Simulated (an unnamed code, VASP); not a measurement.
# MoSe2 in two plane-wave programs

Aim: how closely do two programs agree when they are given the same cell, functional and k mesh? The structure shown is the end of the unnamed-code relaxation below.

Main program and level: unnamed code; plane waves, with VASP 6.6.1 beside it; PBE with D3(BJ).

## 1. Set-up

It takes space group P6_3/mmc (No. 194, hexagonal). Conventional cell: a = 3.277 Å, b = 3.277 Å, c = 12.733 Å, α = 90.00°, β = 90.00°, γ = 120.00°. Mo has 6 Se at 2.53 Å nearest. Nearest to Se lie 3 Mo at 2.53 Å. Farther neighbours and most contacts between anions are not listed.

## 2. The unnamed code: relaxation, PBE with D3(BJ)

The unnamed code runs on its PAW soft_1 files.

This run makes the geometry at which the two programs are then compared.

Contents of input.yaml:

```yaml
crystal:
  lattice:
    - [3.276659, 0.0, 0.0]
    - [-1.6383295, 2.8376699335, 0.0]
    - [0.0, 0.0, 12.733047]
  atoms:
    - { symbol: Mo, position: [0.3333333, 0.6666667, 0.25] }
    - { symbol: Mo, position: [0.6666667, 0.3333333, 0.75] }
    - { symbol: Se, position: [0.3333333, 0.6666667, 0.6185384] }
    - { symbol: Se, position: [0.6666667, 0.3333333, 0.1185384] }
    - { symbol: Se, position: [0.3333333, 0.6666667, 0.8814616] }
    - { symbol: Se, position: [0.6666667, 0.3333333, 0.3814616] }
kpoints:
  mp_grid: { grid: [10, 10, 3] }
scf:
  occupations: { method: fermi_dirac, width: 0.02 }
hamiltonian:
  xc: pbe
  pseudopotentials: { kind: paw, paw: { folder: soft_1 } }
  dispersion: d3bj
basis:
  ecutwfc: 600
output:
  forces: true
  stress: true
relax:
  f_tol: 0.005
  max_steps: 70
  cell: { stress_tol: 0.02, p_target: 0, fix: [c, alpha, beta, gamma] }
```

Launch:

```bash
$ dft run input.yaml --threads 4 --pin off --max-ram 10240MiB --backend cpu --events-out ev --progress --plain --runs-dir out
```

Numbers of over 12 decimals in the logs are rounded to 6 here.

Log:

```text
Warning: crystal.symmetry: narrowed to the stabiliser of the fixed cell quantities (relax.cell.fix) — unitary ops 24 → 8. The narrowing is safe, since a smaller group never makes results wrong: the run goes on under it, on as many k-points as the starting group would need, or more. Excluded: 16 operations that would move a fixed cell quantity at a test strain (relax.cell.fix fixes c, alpha, beta, gamma). The cell can leave their symmetry as it relaxes.
Engine: dft, aarch64-unknown-linux-gnu
Pseudopotentials: kind: paw
Pseudopotential: Mo, paw, valence charge 14, recommended cutoff 420 eV (normal), soft_1/Mo.paw
Pseudopotential: Se, paw, valence charge 16, recommended cutoff 420 eV (normal), soft_1/Se.paw
Functional definition: PBE
  parameter kappa = 0.804
  parameter beta = 0.066725
  exchange = pbe_x(kappa = kappa, mu = beta*pi^2/3)
  correlation = pbe_c(beta = beta)
Crystal: 6 atoms, lattice volume = 118.393 Å³
Basis set: ecut = 600 eV, 4011 PW (Γ), exchange–correlation on 54×54×216 points (8 copies of the dense FFT grid, shifted against one another)
Bands: 56, of which v1, the nominal top of the filled ones, is band 46 counted from 1 (45 counted from 0)
Symmetry: 8 space group operations
k-points: 62 of 300
Non-local potential: Mo, projectors of the file, l = 0: 3, l = 1: 2, l = 2: 2, l = 3: 1
Non-local potential: Se, projectors of the file, l = 0: 2, l = 1: 2, l = 2: 3, l = 3: 1
PAW form: soft (Blöchl's): semilocal exchange-correlation on the pseudo side does not see the compensation charge
PAW one-centre angular grid: Mo, 590 points (default); XC on 64 Gauss nodes
PAW one-centre angular grid: Se, 590 points (default); XC on 64 Gauss nodes
Initial density: superposition of atomic densities (chi_scale 0.1, normalization cell, long waves kept (reshape's long-wave potential 0.08 eV rms))
Initial wavefunctions: pseudopotential atomic-orbital guess
Functional: x = pbe(κ = 0.804, μ = 0.219515), c = pbe(β = 0.066725)
SCF iter   1: F=—  HF=-31796.692217 eV  |F-HF|=—  |Δ(HF+E_count)|=         —  Δρ=4.23e-2  dr2=5.70e0  ethr=3.10e-3  ⟨swp⟩=6.3  Hψ=12337  notcnv=0
preconditioner: auto → Resta (q_TF=auto, 2.616 Å⁻¹)  ε∞=6.5  [insulator: Δε(μ)=0.658 eV  Ē_g=8.735 eV  σ=0.020 eV  W_gap=1.00  n_scr=40 (ndim 8)  ℏωp=20.5 eV  f_vac=0.012  D(μ)=0.00/eV (n_scr^D=0)  ε∞_Penn≈6.5]
SCF iter   2: F=—  HF=-31795.702511 eV  |F-HF|=—  |Δ(HF+E_count)|=   9.90e-1  Δρ=2.68e-2  dr2=1.47e0  ethr=3.10e-3  ⟨swp⟩=2.0  Hψ=4786  notcnv=0  defer=123
SCF iter   3: F=—  HF=-31795.379782 eV  |F-HF|=—  |Δ(HF+E_count)|=   3.23e-1  Δρ=1.44e-2  dr2=7.53e-1  ethr=1.60e-3  ⟨swp⟩=2.5  Hψ=5413  notcnv=0  defer=124
SCF iter   4: F=—  HF=-31795.286271 eV  |F-HF|=—  |Δ(HF+E_count)|=   9.35e-2  Δρ=3.70e-3  dr2=1.91e-2  ethr=8.19e-4  ⟨swp⟩=2.0  Hψ=4467  notcnv=0  defer=124
SCF iter   5: F=—  HF=-31795.287915 eV  |F-HF|=—  |Δ(HF+E_count)|=   1.64e-3  Δρ=8.70e-4  dr2=2.58e-3  ethr=2.07e-5  ⟨swp⟩=2.0  Hψ=5378  notcnv=0  defer=124
SCF iter   6: F=—  HF=-31795.288599 eV  |F-HF|=—  |Δ(HF+E_count)|=   6.84e-4  Δρ=3.60e-4  dr2=1.75e-4  ethr=2.80e-6  ⟨swp⟩=2.0  Hψ=6572  notcnv=0  defer=124
SCF iter   7: F=—  HF=-31795.288557 eV  |F-HF|=—  |Δ(HF+E_count)|=   4.21e-5  Δρ=1.48e-4  dr2=5.28e-5  ethr=1.91e-7  ⟨swp⟩=2.0  Hψ=6076  notcnv=0  defer=124
SCF iter   8: F=—  HF=-31795.288675 eV  |F-HF|=—  |Δ(HF+E_count)|=   1.18e-4  Δρ=5.67e-5  dr2=2.81e-6  ethr=5.74e-8  ⟨swp⟩=2.0  Hψ=4316  notcnv=0  defer=124
SCF iter   9: F=—  HF=-31795.288683 eV  |F-HF|=—  |Δ(HF+E_count)|=   7.17e-6  Δρ=1.23e-5  dr2=1.65e-7  ethr=3.05e-9  ⟨swp⟩=2.1  Hψ=4472  notcnv=0  defer=124
SCF iter  10: F=-31795.288683 eV  HF=-31795.288683 eV  |F-HF|=1.11e-8  |Δ(HF+E_count)|=   2.14e-7  Δρ=4.15e-6  dr2=1.35e-8  ethr=1.09e-10  ⟨swp⟩=4.8  Hψ=10738  notcnv=0
SCF 1 converged in 10 iterations: F = -31795.288683 eV  dr2 = 1.35e-8
  greatest PAW one-centre occupation: 1.000 electrons in one spin orbital (limit 2), on the Se atom at site 5 (counted from 0), in its partial waves of l = 2
relax step   1: F+E_penalty+E_count = -31795.28868283 eV  Δ(F+E_penalty+E_count) = +0.000e0 eV  max|allowed force component| = 1.889e-3 eV/Å  Δτ_max = 0.0000 Å  P = +0.007 GPa  Ω = 118.393 Å³  fix = [c, alpha, beta, gamma]  reactions: c -0.005 GPa; gamma +0.000 GPa/rad  (10 SCF iters, dr2 threshold 1.00e-7 eV, accepted)
Initial density: handed on by an earlier stage of this run
Initial wavefunctions: pseudopotential atomic-orbital guess (no wavefunctions were taken with the density)
iter 1 solved again at ethr=7.20e-8 eV; its pass at ethr=3.10e-3 eV (dr2=6.63e-5 eV) is discarded
SCF iter   1: F=—  HF=-31795.288598 eV  |F-HF|=—  |Δ(HF+E_count)|=         —  Δρ=4.01e-6  dr2=1.35e-8  ethr=7.20e-8  ⟨swp⟩=3.6  Hψ=21311  notcnv=0
eigensolver tolerance schedule: the retry pair's looser diagonalisation over-reported the residual by 4898.28 of it (diagonalisation noise at 0.13 of the residual, at the tolerance the schedule requests for it); recorded, not acted on — ethr = c·dr2/N_el stays at c = 1.0e-1
preconditioner: auto → Resta (q_TF=auto, 2.616 Å⁻¹)  ε∞=6.6  [insulator: Δε(μ)=0.767 eV  Ē_g=8.641 eV  σ=0.020 eV  W_gap=1.00  n_scr=40 (ndim 8)  ℏωp=20.5 eV  f_vac=0.029  D(μ)=0.00/eV (n_scr^D=0)  ε∞_Penn≈6.6]
SCF iter   2: F=—  HF=-31795.288683 eV  |F-HF|=—  |Δ(HF+E_count)|=   8.46e-5  Δρ=2.69e-6  dr2=6.44e-9  ethr=1.47e-11  ⟨swp⟩=3.0  Hψ=8505  notcnv=0
SCF iter   3: F=—  HF=-31795.288683 eV  |F-HF|=—  |Δ(HF+E_count)|=   6.34e-9  Δρ=9.71e-7  dr2=1.30e-9  ethr=7.00e-12  ⟨swp⟩=2.0  Hψ=4507  notcnv=0
SCF iter   4: F=—  HF=-31795.288683 eV  |F-HF|=—  |Δ(HF+E_count)|=   2.06e-9  Δρ=4.24e-7  dr2=2.72e-10  ethr=1.41e-12  ⟨swp⟩=2.5  Hψ=5369  notcnv=0
SCF iter   5: F=—  HF=-31795.288683 eV  |F-HF|=—  |Δ(HF+E_count)|=  1.75e-10  Δρ=1.71e-7  dr2=3.99e-11  ethr=1.00e-12  ⟨swp⟩=2.0  Hψ=4288  notcnv=0
SCF iter   6: F=—  HF=-31795.288683 eV  |F-HF|=—  |Δ(HF+E_count)|=  1.09e-11  Δρ=6.84e-8  dr2=1.46e-11  ethr=1.00e-12  ⟨swp⟩=6.0  Hψ=13676  notcnv=0
SCF iter   7: F=-31795.288683 eV  HF=-31795.288683 eV  |F-HF|=7.28e-12  |Δ(HF+E_count)|=  1.09e-11  Δρ=2.80e-8  dr2=9.66e-13  ethr=1.00e-12  ⟨swp⟩=5.0  Hψ=12538  notcnv=0
SCF 2 converged in 7 iterations: F = -31795.288683 eV  dr2 = 9.66e-13
  greatest PAW one-centre occupation: 1.000 electrons in one spin orbital (limit 2), on the Se atom at site 4 (counted from 0), in its partial waves of l = 2
relax step   2: F+E_penalty+E_count = -31795.28868283 eV  Δ(F+E_penalty+E_count) = -4.635e-9 eV  max|allowed force component| = 1.848e-3 eV/Å  Δτ_max = 0.0000 Å  P = +0.007 GPa  Ω = 118.393 Å³  fix = [c, alpha, beta, gamma]  reactions: c -0.005 GPa; gamma -0.000 GPa/rad  stress off target by 1.26e-2 GPa on what of the cell is left free  SCF on the basis re-selected at this cell (its energy is not comparable with the rows above)  (7 SCF iters)
basis re-selected at this cell: Δ(F+E_penalty+E_count) = -4.635e-9 eV, ΔP = -0.000 GPa vs the last step (what re-selecting the basis moved, of the pressure what is left beyond the Pulay correction that the steps carried, after the strain that the cell walked since its last selection, with what the two solves' SCF thresholds leave and, on support functions, any second-order correction that the steps lacked; it is no m [...]
SCF converged after 7 iterations
Free energy (F): -31795.288683 eV
Harris-Foulkes:  -31795.288683 eV  (|F-HF|=7.28e-12)
Internal energy: -31795.288683 eV  (E = F + TS)
E sigma→0 (E₀):  -31795.288683 eV
Fermi energy:    12.869564 eV
--- Per-component energies (eV) ---
  E_band       = -1624.852330
  E_kinetic    = 1290.664656
  E_local      = -12331.339756  (includes V_loc(G=0)·N_el)
  E_nonlocal   = -1119.440934
  E_hartree    = 6205.722870
  E_xc         = -695.312878
  E_vxc        = -804.371861  (∫ρ·V_xc dr)
  E_paw        = -14944.017766  (= ΣΔE_a)
  E_vpaw       = -1071.810123  (= ΣTr[D̂ρ^β])
  E_aug_tail   = 0.000015  (compensation charges beyond the density's cutoff)
  E_ewald      = -10198.688701
  E_disp       = -2.876188  (pairwise vdW)
  E_smearing   = -0.000000  (= −TS)
  E_closure    = 0.000000  (closes the sum)
  Σ components = -31795.288683   (vs F -31795.288683, Δ=0.00e0)
--- Forces (eV/Å), atoms counted from 1 ---
  atom   1  Mo    -0.00000000     0.00000000     0.00000000
  atom   2  Mo     0.00000000    -0.00000000     0.00000000
  atom   3  Se    -0.00000000     0.00000000    -0.00184787
  atom   4  Se     0.00000000    -0.00000000    -0.00184787
  atom   5  Se    -0.00000000     0.00000000     0.00184787
  atom   6  Se     0.00000000    -0.00000000     0.00184787
  max |Σ_I F_I| component: 6.94e-18 eV/Å
--- Stress (GPa, compression-positive) ---
        0.012588       0.000000      -0.000000
        0.000000       0.012588      -0.000000
       -0.000000      -0.000000      -0.005007
  P = ⅓ Tr σ = 0.0067 GPa (0.067 kbar)
--- Relaxed structure (1 steps of the walk, 1 accepted, 1 SCFs on fresh bases) ---
  F+E_penalty+E_count = -31795.28868283 eV   max|allowed force component| = 1.848e-3 eV/Å   (the final SCF, on the basis selected at the relaxed cell)
  cell:  # Å, volume = 118.3928 Å³
    - [3.276659, 0.0, 0.0]
    - [-1.638329, 2.837670, 0.0]
    - [0.0, 0.0, 12.733047]
  atoms:
    - { symbol: Mo, position: [0.333333, 0.666667, 0.25] }
    - { symbol: Mo, position: [0.666667, 0.333333, 0.75] }
    - { symbol: Se, position: [0.333333, 0.666667, 0.6185384] }
    - { symbol: Se, position: [0.666667, 0.333333, 0.1185384] }
    - { symbol: Se, position: [0.333333, 0.666667, 0.8814616] }
    - { symbol: Se, position: [0.666667, 0.333333, 0.3814616] }
```

Together with a second run for the bands (not shown), it took 26 s on 4 threads of Arm Neoverse V1, shared host.

## 3. VASP: single point, PBE with D3(BJ), pair 1

The same cell, functional, mesh and smearing now go to VASP, with its own data sets.

Lines of VASP's logs that name or quote its potential files are left out.

Contents of INCAR:

```
SYSTEM = MoSe2
PREC = Accurate
ENCUT = 500
EDIFF = 1E-06
NELM = 120
ISMEAR = -1
SIGMA = 0.02
LREAL = .FALSE.
ALGO = Normal
GGA = PE
IVDW = 12
NBANDS = 32
LASPH = .TRUE.
LORBIT = 11
LWAVE = .FALSE.
LCHARG = .FALSE.
ISIF = 2
GGA_COMPAT = .FALSE.
EFERMI = MIDGAP
KPAR = 2
```

Contents of POSCAR:

```
MoSe2
1.0
    3.2766590000      0.0000000000      0.0000000000
   -1.6383295000      2.8376699335      0.0000000000
    0.0000000000      0.0000000000     12.7330470000
Mo Se
2 4
Direct
    0.3333333333      0.6666666667      0.2500000000
    0.6666666667      0.3333333333      0.7500000000
    0.3333333333      0.6666666667      0.6185384000
    0.6666666667      0.3333333333      0.1185384000
    0.3333333333      0.6666666667      0.8814616000
    0.6666666667      0.3333333333      0.3814616000
```

Contents of KPOINTS:

```
Automatic mesh
0
Gamma
10 10 3
0 0 0
```

Potentials, in the order of the species: Mo_sv and Se (PBE family, release 64).

Launch:

```bash
$ mpirun -np 2 vasp_std
```

Log:

```text
[banner, memory and clock lines left out]
running    2 mpi-ranks, on    1 nodes
 distrk:  each k-point on    1 cores,    2 groups
 distr:  one band on    1 cores,    1 groups

 POSCAR found type information on POSCAR MoSe
 POSCAR found :  2 types and       6 ions
 LDA part: xc-table for (Slater+PW92), standard interpolation
 POSCAR, INCAR and KPOINTS ok, starting setup
 FFT: planning ... GRIDC
 FFT: planning ... GRID_SOFT
 FFT: planning ... GRID
 WAVECAR not read
 entering main loop
       N       E                     dE             d eps       ncg     rms          rms(c)
DAV:   1     0.426638309223E+03    0.42664E+03   -0.28638E+04  2016   0.148E+03
DAV:   2    -0.183829955463E+02   -0.44502E+03   -0.43282E+03  2208   0.368E+02
DAV:   3    -0.412828446811E+02   -0.22900E+02   -0.22650E+02  2248   0.724E+01
DAV:   4    -0.417279915618E+02   -0.44515E+00   -0.44333E+00  2144   0.999E+00
DAV:   5    -0.417394263771E+02   -0.11435E-01   -0.11424E-01  2344   0.133E+00    0.252E+01
DAV:   6    -0.405343496978E+02    0.12051E+01   -0.13828E+01  1928   0.199E+01    0.756E+00
DAV:   7    -0.401779503608E+02    0.35640E+00   -0.89121E+00  2000   0.140E+01    0.671E+00
DAV:   8    -0.398082033495E+02    0.36975E+00   -0.14027E+00  2256   0.626E+00    0.175E+00
DAV:   9    -0.398131744293E+02   -0.49711E-02   -0.13067E-01  2272   0.178E+00    0.101E+00
DAV:  10    -0.398083114456E+02    0.48630E-02   -0.29178E-02  2272   0.100E+00    0.133E-01
DAV:  11    -0.398085395346E+02   -0.22809E-03   -0.99931E-04  2200   0.171E-01    0.615E-02
DAV:  12    -0.398085181890E+02    0.21346E-04   -0.30454E-04  2280   0.994E-02    0.181E-02
DAV:  13    -0.398085335759E+02   -0.15387E-04   -0.38284E-05  2144   0.323E-02    0.153E-02
DAV:  14    -0.398085339128E+02   -0.33690E-06   -0.10014E-05  2104   0.166E-02    0.232E-03
DAV:  15    -0.398085338967E+02    0.16127E-07   -0.31636E-07  1368   0.311E-03
   1 F= -.42683999E+02 E0= -.42683999E+02  d E =-.718649E-10
```

OUTCAR, selected parts (step 3):

```text
ion  position               nearest neighbor table
   1  0.333  0.667  0.250-   4 2.53   6 2.53   4 2.53   6 2.53   4 2.53   6 2.53
   2  0.667  0.333  0.750-   3 2.53   5 2.53   3 2.53   5 2.53   3 2.53   5 2.53
   3  0.333  0.667  0.619-   2 2.53   2 2.53   2 2.53
   4  0.667  0.333  0.119-   1 2.53   1 2.53   1 2.53
   5  0.333  0.667  0.881-   2 2.53   2 2.53   2 2.53
   6  0.667  0.333  0.381-   1 2.53   1 2.53   1 2.53

  LATTYP: Found a hexagonal cell.
 ALAT       =     3.2766590000
 C/A-ratio  =     3.8859847790

 Subroutine GETGRP returns: Found 24 space group operations
 (whereof 12 operations were pure point group operations)

The static configuration has the point symmetry D_3d.
 The point group associated with its full space group is D_6h.

 Found     28 irreducible k-points:

   k-points           NKPTS =     28   k-points in BZ     NKDIM =     28   number of bands    NBANDS=     32

   dimension x,y,z NGX =    24 NGY =   24 NGZ =   96
   dimension x,y,z NGXF=    48 NGYF=   48 NGZF=  192

   ENCUT  =  500.0 eV  36.75 Ry    6.06 a.u.   5.97  5.97 23.22*2*pi/ulx,y,z

   NELECT =      52.0000    total number of electrons

 k-points in reciprocal lattice and weights: Automatic mesh
   0.00000000  0.00000000  0.00000000       0.003
   0.10000000  0.00000000  0.00000000       0.020
   0.20000000  0.00000000  0.00000000       0.020
   0.30000000  0.00000000  0.00000000       0.020
   0.40000000  0.00000000  0.00000000       0.020
   0.50000000  0.00000000  0.00000000       0.010
   0.10000000  0.10000000  0.00000000       0.020
   0.20000000  0.10000000  0.00000000       0.040
   0.30000000  0.10000000  0.00000000       0.040
[...]
0.40000000  0.20000000  0.33333333       0.040
   0.30000000  0.30000000  0.33333333       0.040

 average (electrostatic) potential at core
       1 -75.2168       2 -75.2168       3 -51.8035       4 -51.8035       5 -51.8035
       6 -51.8035

 E-fermi :   7.0912

 k-point     1 :       0.0000    0.0000    0.0000
  band No.  band energies     occupation
    ...
     22       5.2447      2.00000
     23       5.2447      2.00000
     24       5.5356      2.00000
     25       6.0446      2.00000
     26       6.7301      2.00000
     27       9.1954      0.00000
     28       9.1954      0.00000
     29       9.2832      0.00000
     30       9.2832      0.00000
     31       9.3400      0.00000
    ...

 k-point     2 :       0.1000    0.0000    0.0000
  band No.  band energies     occupation
    ...
     22       5.0239      2.00000
     23       5.2189      2.00000
     24       5.5715      2.00000
     25       6.1750      2.00000
     26       6.4753      2.00000
     27       8.9101      0.00000
     28       8.9163      0.00000
     29       8.9722      0.00000
     30       9.0907      0.00000
     31       9.1085      0.00000
    ...

 k-point     3 :       0.2000    0.0000    0.0000
  band No.  band energies     occupation
    ...
     22       4.7635      2.00000
     23       4.9007      2.00000
     24       5.5425      2.00000
     25       5.7370      2.00000
     26       5.8056      2.00000
     27       8.0498      0.00000
     28       8.6128      0.00000
     29       8.6523      0.00000
     30       8.8016      0.00000
     31       8.9806      0.00000
    ...

 Edisp (eV)   -2.87546

  Total       0.20311     0.20311     0.26621     0.00000    -0.00000     0.00000
  in kB       2.74865     2.74865     3.60256     0.00000    -0.00000     0.00000
  external pressure =        3.03 kB  Pullay stress =        0.00 kB

  energy-cutoff  :      500.00
  volume of cell :      118.39
      direct lattice vectors                 reciprocal lattice vectors
     3.276659000  0.000000000  0.000000000     0.305188913  0.176200901  0.000000000
    -1.638329500  2.837669933  0.000000000     0.000000000  0.352401803  0.000000000
     0.000000000  0.000000000 12.733047000     0.000000000  0.000000000  0.078535797

 POSITION                                       TOTAL-FORCE (eV/Angst)
 -----------------------------------------------------------------------------------
     -0.00000      1.89178      3.18326         0.000000     -0.000000      0.000000
      1.63833      0.94589      9.54979        -0.000000      0.000000      0.000000
     -0.00000      1.89178      7.87588        -0.000000     -0.000000     -0.042042
      1.63833      0.94589      1.50936        -0.000000     -0.000000     -0.042042
     -0.00000      1.89178     11.22369        -0.000000     -0.000000      0.042042
      1.63833      0.94589      4.85717        -0.000000     -0.000000      0.042042
 -----------------------------------------------------------------------------------
    total drift:                               -0.000000      0.000000     -0.000000

  FREE ENERGIE OF THE ION-ELECTRON SYSTEM (eV)
  ---------------------------------------------------
  free  energy   TOTEN  =       -42.6839985841 eV

  energy  without entropy=      -42.6839985840  energy(sigma->0) =      -42.68399858

 total charge
# of ion       s       p       d       tot
------------------------------------------
    1        2.275   6.187   3.958  12.420
    2        2.275   6.187   3.958  12.420
    3        1.481   2.330   0.066   3.877
    4        1.481   2.330   0.066   3.877
    5        1.481   2.330   0.066   3.877
    6        1.481   2.330   0.066   3.877
--------------------------------------------------
tot         10.472  21.696   8.180  40.348

[... 3 further parts left out ...]
```

This run has no spin polarisation, so a moment on Mo, if there is one, isn't seen.

## 4. Differences

Known differences besides the potentials themselves: the data sets hold 92 valence electrons in the unnamed code (on its PAW soft_1 files) and 52 in VASP; the cutoff is 600 eV in the unnamed code and 500 eV in VASP; the unnamed code's pressure holds a Pulay correction, VASP's none. Total energies have different zeros and are not compared.

The two programs side by side:

```csv
quantity,unnamed code,VASP,difference
pressure (GPa),0.01,0.30,-0.30
gap on the k mesh (eV),0.767,0.763,+0.005
```

The largest component of a force difference here is 40 meV/Å. A gap on the mesh is an upper bound, since the band edges may lie between its points.

(Part 1 of 2 ends here.)

[Lines on the potential files, build, host, timing and source positions are cut from VASP's logs without a mark.]

[Logs are printed without paths, hosts, clocks, repeated set-up lines and the standing remarks that a program may print on its own settings, such as how far it seeks lower states.]

[Hosts, paths, dates, database ids (printed as entryN), source tags and the programs' standing remarks are cut or masked in the printed files.]

[VASP runs that did not converge can be left out without a line of their own.]
